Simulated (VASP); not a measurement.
# Ca3SbP (Pm-3m) in VASP: notebook, part 2 of 2

VASP 6.6.1. The steps go on from the part before.

### Step 3. Single point, BLYP+D3(BJ)

This run uses another cell than the first one, of 29.29 Å³/atom.

The input, INCAR:

```
PREC     = Accurate       # precision mode
ENCUT    = 520            # plane-wave cutoff, eV
EDIFF    = 1E-6           # SCF threshold, eV
ISMEAR   = 0              # smearing method
SIGMA    = 0.01           # smearing width, eV
LREAL    = F              # projectors in reciprocal space
LASPH    = T              # aspherical terms in the spheres
NELM     = 80             # most SCF steps
ALGO     = Normal         # electronic algorithm
ISIF     = 2              # what is computed and relaxed
LWAVE    = F              # write WAVECAR
LCHARG   = F              # write CHGCAR
GGA      = B5             # functional
ALDAX    = 1.0          
AGGAX    = 1.0          
AGGAC    = 1.0          
ALDAC    = 0.0          
IVDW     = 12             # dispersion correction
VDW_S6   = 1.0          
VDW_S8   = 2.6996       
VDW_A1   = 0.4298       
VDW_A2   = 4.2359       
NBANDS   = 28             # bands
```

The input, KPOINTS:

```
Automatic mesh
0
Gamma
  4 4 4
```

The input, POSCAR:

```
Ca3SbP
1.0
    5.2708101024      0.0000000000      0.0000000000
    0.0000000000      5.2708101024      0.0000000000
    0.0000000000      0.0000000000      5.2708101024
Ca Sb P
3 1 1
Direct
    0.0000000000      0.5000000000      0.5000000000
    0.5000000000      0.0000000000      0.5000000000
    0.5000000000      0.5000000000      0.0000000000
    0.0000000000      0.0000000000      0.0000000000
    0.5000000000      0.5000000000      0.5000000000
```

Potentials or basis: VASP PAW PBE potentials, release 64 (Ca_sv, Sb, P).

Launch:

```bash
cat potpaw_PBE.64/Ca_sv/POTCAR potpaw_PBE.64/Sb/POTCAR potpaw_PBE.64/P/POTCAR > POTCAR
mpirun -np 1 vasp_std > vasp.out
```

OUTCAR:

```text
PREC = Accurate
   ENCUT = 520
   EDIFF = 1E-6
   ISMEAR = 0
   LREAL = F
   LASPH = T
   NELM = 80
   ISIF = 2
   GGA = B5
   IVDW = 12
 IVDW          = 12

 ion  position               nearest neighbor table
   1  0.000  0.500  0.500-   5 2.64   5 2.64
   2  0.500  0.000  0.500-   5 2.64   5 2.64
   3  0.500  0.500  0.000-   5 2.64   5 2.64
   4  0.000  0.000  0.000-
   5  0.500  0.500  0.500-   1 2.64   2 2.64   3 2.64   3 2.64   2 2.64   1 2.64

  LATTYP: Found a simple cubic cell.
 ALAT       =     5.2708101024

  Lattice vectors:

 A1 = (   5.2708101024,   0.0000000000,   0.0000000000)
 A2 = (   0.0000000000,   5.2708101024,   0.0000000000)
 A3 = (   0.0000000000,   0.0000000000,   5.2708101024)

Analysis of symmetry for initial positions (statically):
=====================================================================
 Subroutine PRICEL returns:
 Original cell was already a primitive cell.

 Routine SETGRP: Setting up the symmetry group for a
 simple cubic supercell.

 Subroutine GETGRP returns: Found 48 space group operations
 (whereof 48 operations were pure point group operations)
 out of a pool of 48 trial point group operations.

The static configuration has the point symmetry O_h .

Analysis of symmetry for dynamics (positions and initial velocities):
=====================================================================
 Subroutine PRICEL returns:
 Original cell was already a primitive cell.

 Routine SETGRP: Setting up the symmetry group for a
 simple cubic supercell.

 Subroutine GETGRP returns: Found 48 space group operations
 (whereof 48 operations were pure point group operations)
 out of a pool of 48 trial point group operations.

The dynamic configuration has the point symmetry O_h .

 Subroutine INISYM returns: Found 48 space group operations
 (whereof 48 operations are pure point group operations),
 and found     1 'primitive' translations

----------------------------------------------------------------------------------------

                                     Primitive cell

  volume of cell :     146.4307

  direct lattice vectors                    reciprocal lattice vectors
     5.270810102  0.000000000  0.000000000     0.189724156  0.000000000  0.000000000
     0.000000000  5.270810102  0.000000000     0.000000000  0.189724156  0.000000000
     0.000000000  0.000000000  5.270810102     0.000000000  0.000000000  0.189724156

  length of vectors
     5.270810102  5.270810102  5.270810102     0.189724156  0.189724156  0.189724156

  position of ions in fractional coordinates (direct lattice)
     0.000000000  0.500000000  0.500000000
     0.500000000  0.000000000  0.500000000
     0.500000000  0.500000000  0.000000000
     0.000000000  0.000000000  0.000000000
     0.500000000  0.500000000  0.500000000

  ion indices of the primitive-cell ions
   primitive index   ion index
                 1           1
                 2           2
                 3           3
                 4           4
                 5           5

[... 24 lines left out ...]
 Found     10 irreducible k-points:

 Following reciprocal coordinates:
            Coordinates               Weight
  0.000000  0.000000  0.000000      1.000000
  0.250000  0.000000  0.000000      6.000000
  0.500000  0.000000  0.000000      3.000000
  0.250000  0.250000  0.000000     12.000000
  0.500000  0.250000  0.000000     12.000000
  0.500000  0.500000  0.000000      3.000000
  0.250000  0.250000  0.250000      8.000000
  0.500000  0.250000  0.250000     12.000000
  0.500000  0.500000  0.250000      6.000000
  0.500000  0.500000  0.500000      1.000000
   k-points           NKPTS =     10   k-points in BZ     NKDIM =     10   number of bands    NBANDS=     28
   number of dos      NEDOS =    301   number of ions     NIONS =      5
   total plane-waves  NPLWV =  64000
   dimension x,y,z NGX =    40 NGY =   40 NGZ =   40
   dimension x,y,z NGXF=    80 NGYF=   80 NGZF=   80
   ions per type =               3   1   1
   NGX,Y,Z   is equivalent  to a cutoff of  12.62, 12.62, 12.62 a.u.
   NGXF,Y,Z  is equivalent  to a cutoff of  25.23, 25.23, 25.23 a.u.
 SYSTEM =  unknown system
   PREC   = accura    normal or accurate (medium, high low for compatibility)
   ISTART =      0    job   : 0-new  1-cont  2-samecut
   ICHARG =      2    charge: 1-file 2-atom 10-const
   ISPIN  =      1    spin polarized calculation?
   LNONCOLLINEAR =      F non collinear calculations
   LSORBIT =      F    spin-orbit coupling
   LASPH  =      T    aspherical Exc in radial PAW
   ENCUT  =  520.0 eV  38.22 Ry    6.18 a.u.   9.80  9.80  9.80*2*pi/ulx,y,z
   NELM   =     80;   NELMIN=  2; NELMDL= -5     # of ELM steps
   EDIFF  = 0.1E-05   stopping-criterion for ELM
   LREAL  =      F    real-space projection
   EDIFFG = 0.1E-04   stopping-criterion for IOM
   NSW    =      0    number of steps for IOM
   IBRION =     -1    ionic relax: 0-MD 1-quasi-New 2-CG
   NFREE  =      0    steps in history (QN), initial steepest desc. (CG)
   ISIF   =      2    stress and relaxation
   ISYM   =      2    0-nonsym 1-usesym 2-fastsym
   POTIM  = 0.5000    time-step for ionic-motion
   TEBEG  =    0.0;   TEEND  =   0.0 temperature during run
   PSTRESS=    0.0 pullay stress
   NELECT =      40.0000    total number of electrons
   NUPDOWN=      -1.0000    fix difference up-down
   EMIN   =  10.00;   EMAX   =-10.00  energy-range for DOS
   EFERMI =   0.00;   METHOD = LEGACY
   ISMEAR =     0;   SIGMA  =   0.01  broadening in eV -4-tet -1-fermi 0-gaus
   EFERMI_NEDOS =   21; number of points for ismear=-14 and -15
   IALGO  =     38    algorithm
   IMIX   =      4    mixing-type and parameters
     AMIX     =   0.40;   BMIX     =  1.00
     AMIX_MAG =   1.60;   BMIX_MAG =  1.00
  volume/ion in A,a.u.               =      29.29       197.63
  Fermi-wavevector in a.u.,A,eV,Ry     =   1.062227  2.007319 15.351819  1.128327
  Thomas-Fermi vector in A             =   2.197671
   LORBIT       =      0    0 simple, 1 ext, 2 COOP (PROOUT), +10 PAW based schemes
   GGA     = B5    functional components
   LHFCALC =     F    Hartree Fock is set to
   AEXX    =    0.0000 exact exchange contribution
   IVDW    =    12    specifies the selected vdW correction
   LEPSILON=     F    determine dielectric tensor
   LRPA    =     F    only Hartree local field effects (RPA)
 non-spin polarized calculation
 Gauss-broadening in eV      SIGMA  =   0.01
  energy-cutoff  :      520.00
  volume of cell :      146.43
 maximum number of plane-waves:      3952
 NGX is ok and might be reduce to    40
   NGX = 19   NGY = 19   NGZ = 19

 number of electron      39.9999991 magnetization

 Free energy of the ion-electron system (eV)
  ---------------------------------------------------
  ext. energy  EPLUGINS =         0.00000000
  ---------------------------------------------------
  free energy    TOTEN  =       -17.21907347 eV

  energy without entropy =      -17.21907347  energy(sigma->0) =      -17.21907347

 E-fermi :   4.3333     XC(G=0):  -8.2598

 val. band max:        4.2612000362   @ k =   0.0000   0.0000   0.0000
 cond. band min:       4.9632277101   @ k =   0.0000   0.0000   0.0000
 fundamental gap:      0.7020276739
 Fermi energy:         4.3333227141

 k-point     1 :       0.0000    0.0000    0.0000
  band No.  band energies     occupation
      1     -36.8324      2.00000
      2     -36.8026      2.00000
      3     -36.8026      2.00000
      4     -18.0680      2.00000
      5     -18.0680      2.00000
      6     -18.0680      2.00000
[... 299 lines left out ...]
     27       7.0968      0.00000
     28       8.1002      0.00000

------------------------ aborting loop because EDIFF is reached ----------------------------------------

 Edisp (eV)   -3.93228

 E8    (eV) :    -2.9955

  FORCE on cell =-STRESS in cart. coord.  units (eV):
  Direction    XX          YY          ZZ          XY          YZ          ZX
  --------------------------------------------------------------------------------------
  -------------------------------------------------------------------------------------
  Total       0.19158     0.19158     0.19158     0.00000     0.00000    -0.00000
  in kB       2.09623     2.09623     2.09623     0.00000     0.00000    -0.00000
  external pressure =        2.10 kB  Pullay stress =        0.00 kB

 VOLUME and BASIS-vectors are now :
 -----------------------------------------------------------------------------
  energy-cutoff  :      520.00
  volume of cell :      146.43
      direct lattice vectors                 reciprocal lattice vectors
     5.270810102  0.000000000  0.000000000     0.189724156  0.000000000  0.000000000
     0.000000000  5.270810102  0.000000000     0.000000000  0.189724156  0.000000000
     0.000000000  0.000000000  5.270810102     0.000000000  0.000000000  0.189724156

 POSITION                                       TOTAL-FORCE (eV/Angst)
 -----------------------------------------------------------------------------------
      0.00000      2.63541      2.63541         0.000000      0.000000      0.000000
      2.63541      0.00000      2.63541         0.000000      0.000000      0.000000
      2.63541      2.63541      0.00000         0.000000      0.000000      0.000000
      0.00000      0.00000      0.00000         0.000000      0.000000      0.000000
      2.63541      2.63541      2.63541         0.000000      0.000000      0.000000
 -----------------------------------------------------------------------------------
    total drift:                               -0.000000     -0.000000     -0.000000

  FREE ENERGIE OF THE ION-ELECTRON SYSTEM (eV)
  ---------------------------------------------------
  free  energy   TOTEN  =       -21.1513549094 eV

  energy  without entropy=      -21.1513549094  energy(sigma->0) =      -21.15135491
```

Wall time 68 s (1 thread of Intel Xeon Platinum 8488C (Sapphire Rapids), shared host); peak memory 0.26 GiB.

Results:

* Free energy: -21.1514 eV
* Pressure: 0.2 GPa
* Band gap on the k mesh: 0.70 eV
* Dispersion energy per atom: -0.786 eV

Caveat: the PAW data sets were made with another functional, which shifts forces and pressure a little; spin-orbit coupling is left out, which moves the levels of the heavy elements. A k mesh can miss the band edges.

### Step 4. Single point, PBEsol

This run uses another cell than the first one, of 30.09 Å³/atom.

The input, INCAR:

```
ALGO     = Normal         # electronic algorithm
EDIFF    = 1E-6           # SCF threshold, eV
ENCUT    = 520            # plane-wave cutoff, eV
GGA      = PS             # functional
ISIF     = 2              # what is computed and relaxed
ISMEAR   = 0              # smearing method
LASPH    = True           # aspherical terms in the spheres
LCHARG   = False          # write CHGCAR
LREAL    = False          # projectors in reciprocal space
LWAVE    = False          # write WAVECAR
NBANDS   = 28             # bands
NELM     = 100            # most SCF steps
PREC     = Accurate       # precision mode
SIGMA    = 0.01           # smearing width, eV
```

The input, KPOINTS:

```
k-points
0
Gamma
  4 4 4
```

Edit POSCAR of step 3 so:

```diff
@@ -2,5 +2,5 @@
 1.0
-    5.2708101024      0.0000000000      0.0000000000
-    0.0000000000      5.2708101024      0.0000000000
-    0.0000000000      0.0000000000      5.2708101024
+    5.3183710068      0.0000000000      0.0000000000
+    0.0000000000      5.3183710068      0.0000000000
+    0.0000000000      0.0000000000      5.3183710068
 Ca Sb P
```

Launch:

```bash
cat potpaw_PBE.64/Ca_sv/POTCAR potpaw_PBE.64/Sb/POTCAR potpaw_PBE.64/P/POTCAR > POTCAR
mpirun -np 1 vasp_std > vasp.out
```

Run time: 65 s. Hardware: 1 thread of Intel Xeon Platinum 8488C (Sapphire Rapids), shared host; peak memory 0.26 GiB.

It converged, with:

```yaml
Free_energy: -21.6728 eV
Pressure: 0.1 GPa
Band_gap_on_the_k_mesh: 0.57 eV
```

Levels at points of the mesh, in eV from the valence-band top:
| k point | band 17 | band 18 | band 19 | band 20 | band 21 | band 22 | band 23 | band 24 |
| --- | --- | --- | --- | --- | --- | --- | --- | --- |
| (0.00, 0.00, 0.00) | -1.85 | 0.00 | 0.00 | 0.00 | 0.57 | 0.57 | 0.69 | 0.94 |
| (0.50, 0.00, 0.00) | -1.73 | -1.73 | -1.05 | -1.05 | 1.25 | 1.46 | 1.70 | 2.64 |
| (0.50, 0.50, 0.00) | -1.92 | -1.35 | -1.35 | -1.00 | 1.71 | 1.71 | 1.81 | 2.10 |
| (0.50, 0.50, 0.50) | -3.27 | -1.75 | -1.75 | -1.75 | 1.95 | 1.95 | 1.95 | 2.81 |

Caveat: the PAW data sets were made with another functional, which shifts forces and pressure a little; spin-orbit coupling is left out, which moves the levels of the heavy elements. A k mesh can miss the band edges.

### Step 5. Relaxation of cell and atoms, BLYP+D3(BJ)

This run uses another cell than the first one, of 31.19 Å³/atom.

The input, INCAR:

```
SYSTEM = Ca3SbP
PREC     = Accurate       ! precision mode
ENCUT    = 600            ! plane-wave cutoff, eV
EDIFF    = 1E-7           ! SCF threshold, eV
ISMEAR   = 0              ! smearing method
SIGMA    = 0.01           ! smearing width, eV
LREAL    = .False.        ! projectors in reciprocal space
LASPH    = .True.         ! aspherical terms in the spheres
NELM     = 80             ! most SCF steps
ALGO     = Normal         ! electronic algorithm
ISIF     = 3              ! what is computed and relaxed
LWAVE    = .False.        ! write WAVECAR
LCHARG   = .False.        ! write CHGCAR
GGA      = B5             ! functional
ALDAX    = 1.0          
AGGAX    = 1.0          
AGGAC    = 1.0          
ALDAC    = 0.0          
IVDW     = 12             ! dispersion correction
VDW_S6   = 1.0          
VDW_S8   = 2.6996       
VDW_A1   = 0.4298       
VDW_A2   = 4.2359       
IBRION   = 2              ! ionic algorithm
NSW      = 80             ! ionic steps
EDIFFG   = -0.02          ! ionic threshold
```

The input, KPOINTS:

```
Automatic mesh
0
Gamma
  4 4 4
  0 0 0
```

Edit POSCAR of step 4 so:

```diff
@@ -2,5 +2,5 @@
 1.0
-    5.3183710068      0.0000000000      0.0000000000
-    0.0000000000      5.3183710068      0.0000000000
-    0.0000000000      0.0000000000      5.3183710068
+    5.3824437700      0.0000000000      0.0000000000
+    0.0000000000      5.3824437700      0.0000000000
+    0.0000000000      0.0000000000      5.3824437700
 Ca Sb P
```

Launch:

```bash
cat potpaw_PBE.64/Ca_sv/POTCAR potpaw_PBE.64/Sb/POTCAR potpaw_PBE.64/P/POTCAR > POTCAR
mpirun -np 1 vasp_std > vasp.out
```

Run time: 4.8 min. Hardware: 1 thread of Intel Xeon Platinum 8488C (Sapphire Rapids), shared host; peak memory 0.36 GiB.

It converged, with:

* Free energy: -21.1521 eV
* Relaxed volume: 29.44 Å³/atom
* Relaxed cell: a = 5.280 Å, b = 5.280 Å, c = 5.280 Å, α = 90.00°, β = 90.00°, γ = 90.00°
* Space group after relaxing (to 0.1 Å): Pm-3m (No. 221)
* Energy gained by relaxing: 12.7 meV/atom
* Ionic steps: 3
* Pressure after relaxing: 0.0 GPa
* Band gap on the k mesh: 0.71 eV
* Dispersion energy per atom: -0.782 eV

The path:
| step | energy change (eV) | largest force (eV/Å) | pressure (GPa) | volume (Å³) |
| --- | --- | --- | --- | --- |
| 1 | 0.0000 | 0.0000 | -2.22 | 155.93 |
| 2 | -0.0627 | 0.0000 | 0.24 | 146.37 |
| 3 | -0.0634 | 0.0000 | 0.00 | 147.18 |

Final structure:
```
Ca Sb P
1.0
     5.27976    0.00000    0.00000
     0.00000    5.27976    0.00000
     0.00000    0.00000    5.27976
Ca Sb P
3 1 1
Direct
  0.00000 0.50000 0.50000
  0.50000 0.00000 0.50000
  0.50000 0.50000 0.00000
  0.00000 0.00000 0.00000
  0.50000 0.50000 0.50000
```

Levels at points of the mesh, in eV from the valence-band top:
| k point | band 18 | band 19 | band 20 | band 21 | band 22 | band 23 |
| --- | --- | --- | --- | --- | --- | --- |
| (0.00, 0.00, 0.00) | 0.00 | 0.00 | 0.00 | 0.71 | 0.71 | 0.94 |
| (0.50, 0.00, 0.00) | -1.68 | -1.04 | -1.04 | 1.24 | 1.61 | 1.88 |
| (0.50, 0.50, 0.00) | -1.35 | -1.35 | -1.03 | 1.80 | 1.80 | 1.97 |
| (0.50, 0.50, 0.50) | -1.66 | -1.66 | -1.66 | 1.97 | 1.97 | 1.97 |

Caveat: the PAW data sets were made with another functional, which shifts forces and pressure a little; spin-orbit coupling is left out, which moves the levels of the heavy elements. A k mesh can miss the band edges.

### Step 6. The runs side by side

| task | level | cell | cutoff (eV) | gap on the mesh (eV) | pressure (GPa) |
| --- | --- | --- | --- | --- | --- |
| single point | PBEsol+D3(BJ) | a = 5.240 Å, 5 atoms | 520 | 0.51 | 0.2 |
| single point | BLYP+D3(BJ) | a = 5.271 Å, 5 atoms | 520 | 0.70 | 0.2 |
| single point | PBEsol | a = 5.318 Å, 5 atoms | 520 | 0.57 | 0.1 |
| relaxation of cell and atoms | BLYP+D3(BJ) | relaxed from a = 5.382 Å, 5 atoms | 600 | 0.71 | 0.0 |

Alike in all rows: potentials or basis VASP PAW PBE potentials, release 64 (Ca_sv, Sb, P); no spin polarisation; k mesh 4 × 4 × 4; smearing gaussian 0.01 eV.

Caveats: the PAW data sets were made with another functional, which shifts forces and pressure a little; spin-orbit coupling is left out, which moves the levels of the heavy elements.

Absolute energies hang on the potentials; compare differences alone.
